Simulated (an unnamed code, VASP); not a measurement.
# Zn3As2 (P4_2/nmc): VASP beside the unnamed code, part 2 of 2

Aim: how closely do two programs agree when they are given the same cell, functional and k mesh? Of the first pair: The structure shown is the start of the unnamed-code relaxation below; VASP solves that cell, so the two are compared at the walk's first step.

VASP 6.6.1 and the unnamed code.

So far: Starting point; the unnamed code: relaxation, PBEsol.

## Step 3: VASP: single point, PBEsol, start cell, pair 1

Level of this step: PBEsol; plane waves and PAW (Zn, As) (VASP).

The same cell, functional, mesh and smearing now go to VASP, with its own data sets.

Lines of VASP's logs that name or quote its potential files are left out.

INCAR reads:

```
SYSTEM = Zn3As2
PREC = Accurate
ENCUT = 400
EDIFF = 1E-06
NELM = 120
ISMEAR = -1
SIGMA = 0.05
LREAL = Auto
ALGO = Normal
GGA = PS
NBANDS = 216
LORBIT = 11
LWAVE = .FALSE.
LCHARG = .FALSE.
ISIF = 2
LASPH = .TRUE.
GGA_COMPAT = .FALSE.
KPAR = 4
```

POSCAR reads:

```
Zn3As2
1.0
    8.3268120000      0.0000000000      0.0000000000
    0.0000000000      8.3268120000      0.0000000000
    0.0000000000      0.0000000000     11.7357810000
Zn As
24 16
Direct
    0.5000000000      0.7219864878      0.6100534766
    0.7780135122      0.0000000000      0.1100534766
    0.2219864878      0.0000000000      0.1100534766
    0.0000000000      0.7780135122      0.8899465234
    0.0000000000      0.2219864878      0.8899465234
    0.5000000000      0.2780135122      0.6100534766
    0.7219864878      0.5000000000      0.3899465234
    0.2780135122      0.5000000000      0.3899465234
    0.5000000000      0.7804274613      0.8861665236
    0.7195725387      0.0000000000      0.3861665236
    0.2804274613      0.0000000000      0.3861665236
    0.0000000000      0.7195725387      0.6138334764
    0.0000000000      0.2804274613      0.6138334764
    0.5000000000      0.2195725387      0.8861665236
    0.7804274613      0.5000000000      0.1138334764
    0.2195725387      0.5000000000      0.1138334764
    0.5000000000      0.7467595942      0.1461930612
    0.7532404058      0.0000000000      0.6461930612
    0.2467595942      0.0000000000      0.6461930612
    0.0000000000      0.7532404058      0.3538069388
    0.0000000000      0.2467595942      0.3538069388
    0.5000000000      0.2532404058      0.1461930612
    0.7467595942      0.5000000000      0.8538069388
    0.2532404058      0.5000000000      0.8538069388
    0.5000000000      0.5000000000      0.7467489594
    0.0000000000      0.0000000000      0.2467489594
    0.0000000000      0.0000000000      0.7532510406
    0.5000000000      0.5000000000      0.2532510406
    0.5000000000      0.0000000000      0.7463296009
    0.5000000000      0.0000000000      0.2463296009
    0.0000000000      0.5000000000      0.7536703991
    0.0000000000      0.5000000000      0.2536703991
    0.7523155320      0.7523155320      0.5000000000
    0.7476844680      0.2523155320      0.0000000000
    0.2523155320      0.7476844680      0.0000000000
    0.2476844680      0.2476844680      0.5000000000
    0.7476844680      0.7476844680      0.0000000000
    0.7523155320      0.2476844680      0.5000000000
    0.2476844680      0.7523155320      0.5000000000
    0.2523155320      0.2523155320      0.0000000000
```

KPOINTS reads:

```
Automatic mesh
0
Gamma
5 5 4
0 0 0
```

The projector-augmented-wave data sets are Zn and As (PBE family, release 64).

On the command line:

```bash
> mpirun -np 4 vasp_std
```

Numbers of over 12 decimals in the logs are rounded to 6 here.

The log of the run:

```text
[banner, memory and clock lines left out]
running    4 mpi-ranks, on    1 nodes
[...]
|                                                                             |
|               ----> ADVICE to this user running VASP <----                  |
|                                                                             |
|     You enforced a specific xc type in the INCAR file but a different       |
|     [... a line on the potential file left out ...]
|     I HOPE YOU KNOW WHAT YOU ARE DOING!                                     |
|                                                                             |

 LDA part: xc-table for (Slater+PW92), standard interpolation
 POSCAR, INCAR and KPOINTS ok, starting setup
[...]
entering main loop
       N       E                     dE             d eps       ncg     rms          rms(c)
DAV:   1     0.285739108357E+04    0.28574E+04   -0.13791E+05  7776   0.177E+03
DAV:   2     0.321255491466E+03   -0.25361E+04   -0.24602E+04  7776   0.449E+02
DAV:   3    -0.987660686555E+02   -0.42002E+03   -0.39773E+03  8136   0.165E+02
DAV:   4    -0.130704815214E+03   -0.31939E+02   -0.31323E+02  8696   0.439E+01
[...]
DAV:  17    -0.123359808771E+03    0.99707E-05   -0.80969E-05  9528   0.586E-02    0.131E-02
DAV:  18    -0.123359808569E+03    0.20138E-06   -0.28073E-05  8608   0.320E-02    0.684E-03
DAV:  19    -0.123359808301E+03    0.26869E-06   -0.22470E-06  5368   0.117E-02
   1 F= -.12335981E+03 E0= -.12335635E+03  d E =-.691673E-02
```

From OUTCAR (step 3):

```text
  Total       -4.8452063     -4.8452063     -5.0075638      0.0000000      0.0000000      0.0000000
  in kB       -9.5401090     -9.5401090     -9.8597875      0.0000000      0.0000000      0.0000000
  external PRESSURE =      -9.6466685 kB  Pullay stress =       0.0000000 kB

 POSITION                                       TOTAL-FORCE (eV/Angst)
 -----------------------------------------------------------------------------------
      4.16341      6.01185      7.15945         0.000000      0.042771      0.021109
      6.47837      0.00000      1.29156        -0.042771      0.000000      0.021109
      1.84844      0.00000      1.29156         0.042771      0.000000      0.021109
      0.00000      6.47837     10.44422         0.000000     -0.042771     -0.021109
      0.00000      1.84844     10.44422         0.000000      0.042771     -0.021109
      4.16341      2.31497      7.15945         0.000000     -0.042771      0.021109
      6.01185      4.16341      4.57633         0.042771      0.000000     -0.021109
      2.31497      4.16341      4.57633        -0.042771      0.000000     -0.021109
      4.16341      6.49847     10.39986         0.000000     -0.072055      0.001182
      5.99175      0.00000      4.53197         0.072055      0.000000      0.001182
      2.33507      0.00000      4.53197        -0.072055      0.000000      0.001182
      0.00000      5.99175      7.20382        -0.000000      0.072055     -0.001182
      0.00000      2.33507      7.20382        -0.000000     -0.072055     -0.001182
      4.16341      1.82834     10.39986         0.000000      0.072055      0.001182
[...]
-----------------------------------------------------------------------------------
    total drift:                                0.000000      0.000000      0.000000

  FREE ENERGIE OF THE ION-ELECTRON SYSTEM (eV)
  ---------------------------------------------------
  free  energy   TOTEN  =      -123.3598083008 eV

  energy  without entropy=     -123.3528915754  energy(sigma->0) =     -123.35634994

[... 3 further parts left out ...]
[key lines of the parts left out:]
E-fermi :   2.8510
```

The run ends at a pressure of -0.96 GPa, with forces up to 0.073 eV/Å.

## Step 4: Differences

Known differences besides the potentials themselves: the data sets hold 528 valence electrons in the unnamed code (on its default PAW (the set named soft_2) files) and 368 in VASP; the cutoff is 420 eV in the unnamed code and 400 eV in VASP (PREC = Accurate, projectors in real space); the unnamed code makes its cores anew for this functional, VASP keeps those of its PBE data sets. Total energies have different zeros and are not compared.

Forces on 10 of the 40 atoms, those with the largest forces and the largest differences (eV/Å; atoms numbered as in POSCAR):

| atom | unnamed code x, y, z | VASP x, y, z |
| --- | --- | --- |
| Zn18 | 0.006, 0.000, -0.064 | 0.005, 0.000, -0.072 |
| Zn19 | -0.006, 0.000, -0.064 | -0.005, 0.000, -0.072 |
| Zn20 | 0.000, 0.006, 0.064 | 0.000, 0.005, 0.072 |
| Zn21 | 0.000, -0.006, 0.064 | 0.000, -0.005, 0.072 |
| Zn22 | 0.000, 0.006, -0.064 | 0.000, 0.005, -0.072 |
| Zn23 | -0.006, 0.000, 0.064 | -0.005, 0.000, 0.072 |
| Zn24 | 0.006, 0.000, 0.064 | 0.005, 0.000, 0.072 |
| As25 | 0.000, 0.000, 0.010 | 0.000, 0.000, 0.029 |
| As26 | 0.000, 0.000, 0.010 | 0.000, 0.000, 0.029 |
| As27 | 0.000, 0.000, -0.010 | 0.000, 0.000, -0.029 |

The forces differ by 6.8 meV/Å r.m.s., which is 22.7 % of the r.m.s. force of 0.030 eV/Å (both taken over all components).

## Step 5: unnamed code: relaxation, PBEsol

This run makes the geometry at which the two programs are then compared. The cell compared in this pair holds 796.47 Å³, against 813.71 Å³ for the pair before.

The structure compared here is the end of the unnamed-code relaxation.

This is the run of step 2 again, met here at its other cell.

## Step 6: VASP: single point, PBEsol, relaxed cell, pair 2

The same cell, functional, mesh and smearing now go to VASP, with its own data sets.

INCAR, as its differences from that of step 3:

```diff
@@ -2,3 +2,3 @@
 PREC = Accurate
-ENCUT = 400
+ENCUT = 500
 EDIFF = 1E-06
```

POSCAR reads:

```
Zn3As2
1.0
    8.2749806834      0.0000000000      0.0000000000
    0.0000000000      8.2749806834      0.0000000000
    0.0000000000      0.0000000000     11.6314704704
Zn As
24 16
Direct
    0.5000000000      0.7268992473      0.6167454466
    0.7731007527      0.0000000000      0.1167454466
    0.2268992473      0.0000000000      0.1167454466
    0.0000000000      0.7731007527      0.8832545534
    0.0000000000      0.2268992473      0.8832545534
    0.5000000000      0.2731007527      0.6167454466
    0.7268992473      0.5000000000      0.3832545534
    0.2731007527      0.5000000000      0.3832545534
    0.5000000000      0.7753102700      0.8875823435
    0.7246897300      0.0000000000      0.3875823435
    0.2753102700      0.0000000000      0.3875823435
    0.0000000000      0.7246897300      0.6124176565
    0.0000000000      0.2753102700      0.6124176565
    0.5000000000      0.2246897300      0.8875823435
    0.7753102700      0.5000000000      0.1124176565
    0.2246897300      0.5000000000      0.1124176565
    0.5000000000      0.7487091490      0.1412116766
    0.7512908510      0.0000000000      0.6412116766
    0.2487091490      0.0000000000      0.6412116766
    0.0000000000      0.7512908510      0.3587883234
    0.0000000000      0.2487091490      0.3587883234
    0.5000000000      0.2512908510      0.1412116766
    0.7487091490      0.5000000000      0.8587883234
    0.2512908510      0.5000000000      0.8587883234
    0.5000000000      0.5000000000      0.7512682482
    0.0000000000      0.0000000000      0.2512682482
    0.0000000000      0.0000000000      0.7487317518
    0.5000000000      0.5000000000      0.2487317518
    0.5000000000      0.0000000000      0.7475512050
    0.5000000000      0.0000000000      0.2475512050
    0.0000000000      0.5000000000      0.7524487950
    0.0000000000      0.5000000000      0.2524487950
    0.7483026414      0.7483026414      0.5000000000
    0.7516973586      0.2483026414      0.0000000000
    0.2483026414      0.7516973586      0.0000000000
    0.2516973586      0.2516973586      0.5000000000
    0.7516973586      0.7516973586      0.0000000000
    0.7483026414      0.2516973586      0.5000000000
    0.2516973586      0.7483026414      0.5000000000
    0.2483026414      0.2483026414      0.0000000000
```

KPOINTS is that of step 3.

On the command line:

```bash
> mpirun -np 4 vasp_std
```

The log of the run:

```text
[banner, memory and clock lines left out]
running    4 mpi-ranks, on    1 nodes
[...]
[... a notice as in an earlier step ...]

 LDA part: xc-table for (Slater+PW92), standard interpolation
 POSCAR, INCAR and KPOINTS ok, starting setup
[...]
entering main loop
       N       E                     dE             d eps       ncg     rms          rms(c)
DAV:   1     0.322350039736E+04    0.32235E+04   -0.15664E+05  7776   0.207E+03
DAV:   2     0.412618059006E+03   -0.28109E+04   -0.27287E+04  7776   0.515E+02
DAV:   3    -0.875678328212E+02   -0.50019E+03   -0.47235E+03  8008   0.186E+02
DAV:   4    -0.130438163728E+03   -0.42870E+02   -0.41853E+02  8712   0.524E+01
[...]
DAV:  16    -0.123459693910E+03    0.64843E-06   -0.72563E-05  9016   0.742E-02    0.996E-03
DAV:  17    -0.123459694494E+03   -0.58335E-06   -0.34434E-05  8288   0.525E-02    0.658E-03
DAV:  18    -0.123459694350E+03    0.14353E-06   -0.23748E-06  4584   0.246E-02
   1 F= -.12345969E+03 E0= -.12345576E+03  d E =-.787464E-02
```

OUTCAR, selected parts (step 6):

```text
  Total        1.8927133      1.8927133      1.8338888      0.0000000      0.0000000      0.0000000
  in kB        3.8073851      3.8073851      3.6890537      0.0000000      0.0000000      0.0000000
  external PRESSURE =       3.7679413 kB  Pullay stress =       0.0000000 kB

 POSITION                                       TOTAL-FORCE (eV/Angst)
 -----------------------------------------------------------------------------------
      4.13749      6.01508      7.17366        -0.000000      0.004331     -0.000413
      6.39739      0.00000      1.35792        -0.004331      0.000000     -0.000413
      1.87759      0.00000      1.35792         0.004331      0.000000     -0.000413
      0.00000      6.39739     10.27355        -0.000000     -0.004331      0.000413
      0.00000      1.87759     10.27355        -0.000000      0.004331      0.000413
      4.13749      2.25990      7.17366        -0.000000     -0.004331     -0.000413
      6.01508      4.13749      4.45781         0.004331      0.000000      0.000413
      2.25990      4.13749      4.45781        -0.004331      0.000000      0.000413
      4.13749      6.41568     10.32389        -0.000000     -0.001627     -0.006195
      5.99679      0.00000      4.50815         0.001627      0.000000     -0.006195
      2.27819      0.00000      4.50815        -0.001627      0.000000     -0.006195
      0.00000      5.99679      7.12332        -0.000000      0.001627      0.006195
      0.00000      2.27819      7.12332        -0.000000     -0.001627      0.006195
      4.13749      1.85930     10.32389        -0.000000      0.001627     -0.006195
[...]
-----------------------------------------------------------------------------------
    total drift:                                0.000000      0.000000     -0.000000

  FREE ENERGIE OF THE ION-ELECTRON SYSTEM (eV)
  ---------------------------------------------------
  free  energy   TOTEN  =      -123.4596943502 eV

  energy  without entropy=     -123.4518197105  energy(sigma->0) =     -123.45575703

[... 1 part as in an earlier step ...]

[... 2 further parts left out ...]
[key lines of the parts left out:]
E-fermi :   3.0532
```

The gap is under twice the smearing width, so the edge states are partly filled and the run can't tell a small gap from a semimetal.

## Step 7: Differences

What differs besides the data sets and the points named for the pairs above, as far as they apply: the data sets hold 528 valence electrons in the unnamed code (on its default PAW (the set named soft_2) files) and 368 in VASP; the cutoff is 420 eV in the unnamed code and 500 eV in VASP (PREC = Accurate, projectors in real space); the unnamed code's pressure holds a Pulay correction, VASP's none. Total energies have different zeros and are not compared.

Both answers:

| quantity | unnamed code | VASP | difference |
| --- | --- | --- | --- |
| pressure (GPa) | 0.00 | 0.38 | -0.38 |

The largest component of a force difference here is 12 meV/Å.

## Step 8: Summary of results

```
r.m.s. force difference (single point, PBEsol, start cell, pair 1)  : 6.8 meV/Å
difference in pressure (single point, PBEsol, relaxed cell, pair 2) : -0.38 GPa
```

What this shows: The r.m.s. force difference is 6.8 meV/Å (single point, PBEsol, start cell, pair 1), within the 12 meV/Å picked in this series as the mark of a large difference. The data sets hold unlike numbers of valence electrons (528 in the unnamed code and 368 in VASP), so part of the differences may come from the potentials. How closely two codes agree says nothing of how well the functional describes the real material.

[Lines on the potential files, build, host, timing and source positions are cut from VASP's logs without a mark.]

[Logs are printed without paths, hosts, clocks, repeated set-up lines and the standing remarks that a program may print on its own settings, such as how far it seeks lower states.]

[Hosts, paths, dates, database ids (printed as entryN), source tags and the programs' standing remarks are cut or masked in the printed files.]

[VASP runs that did not converge can be left out without a line of their own.]
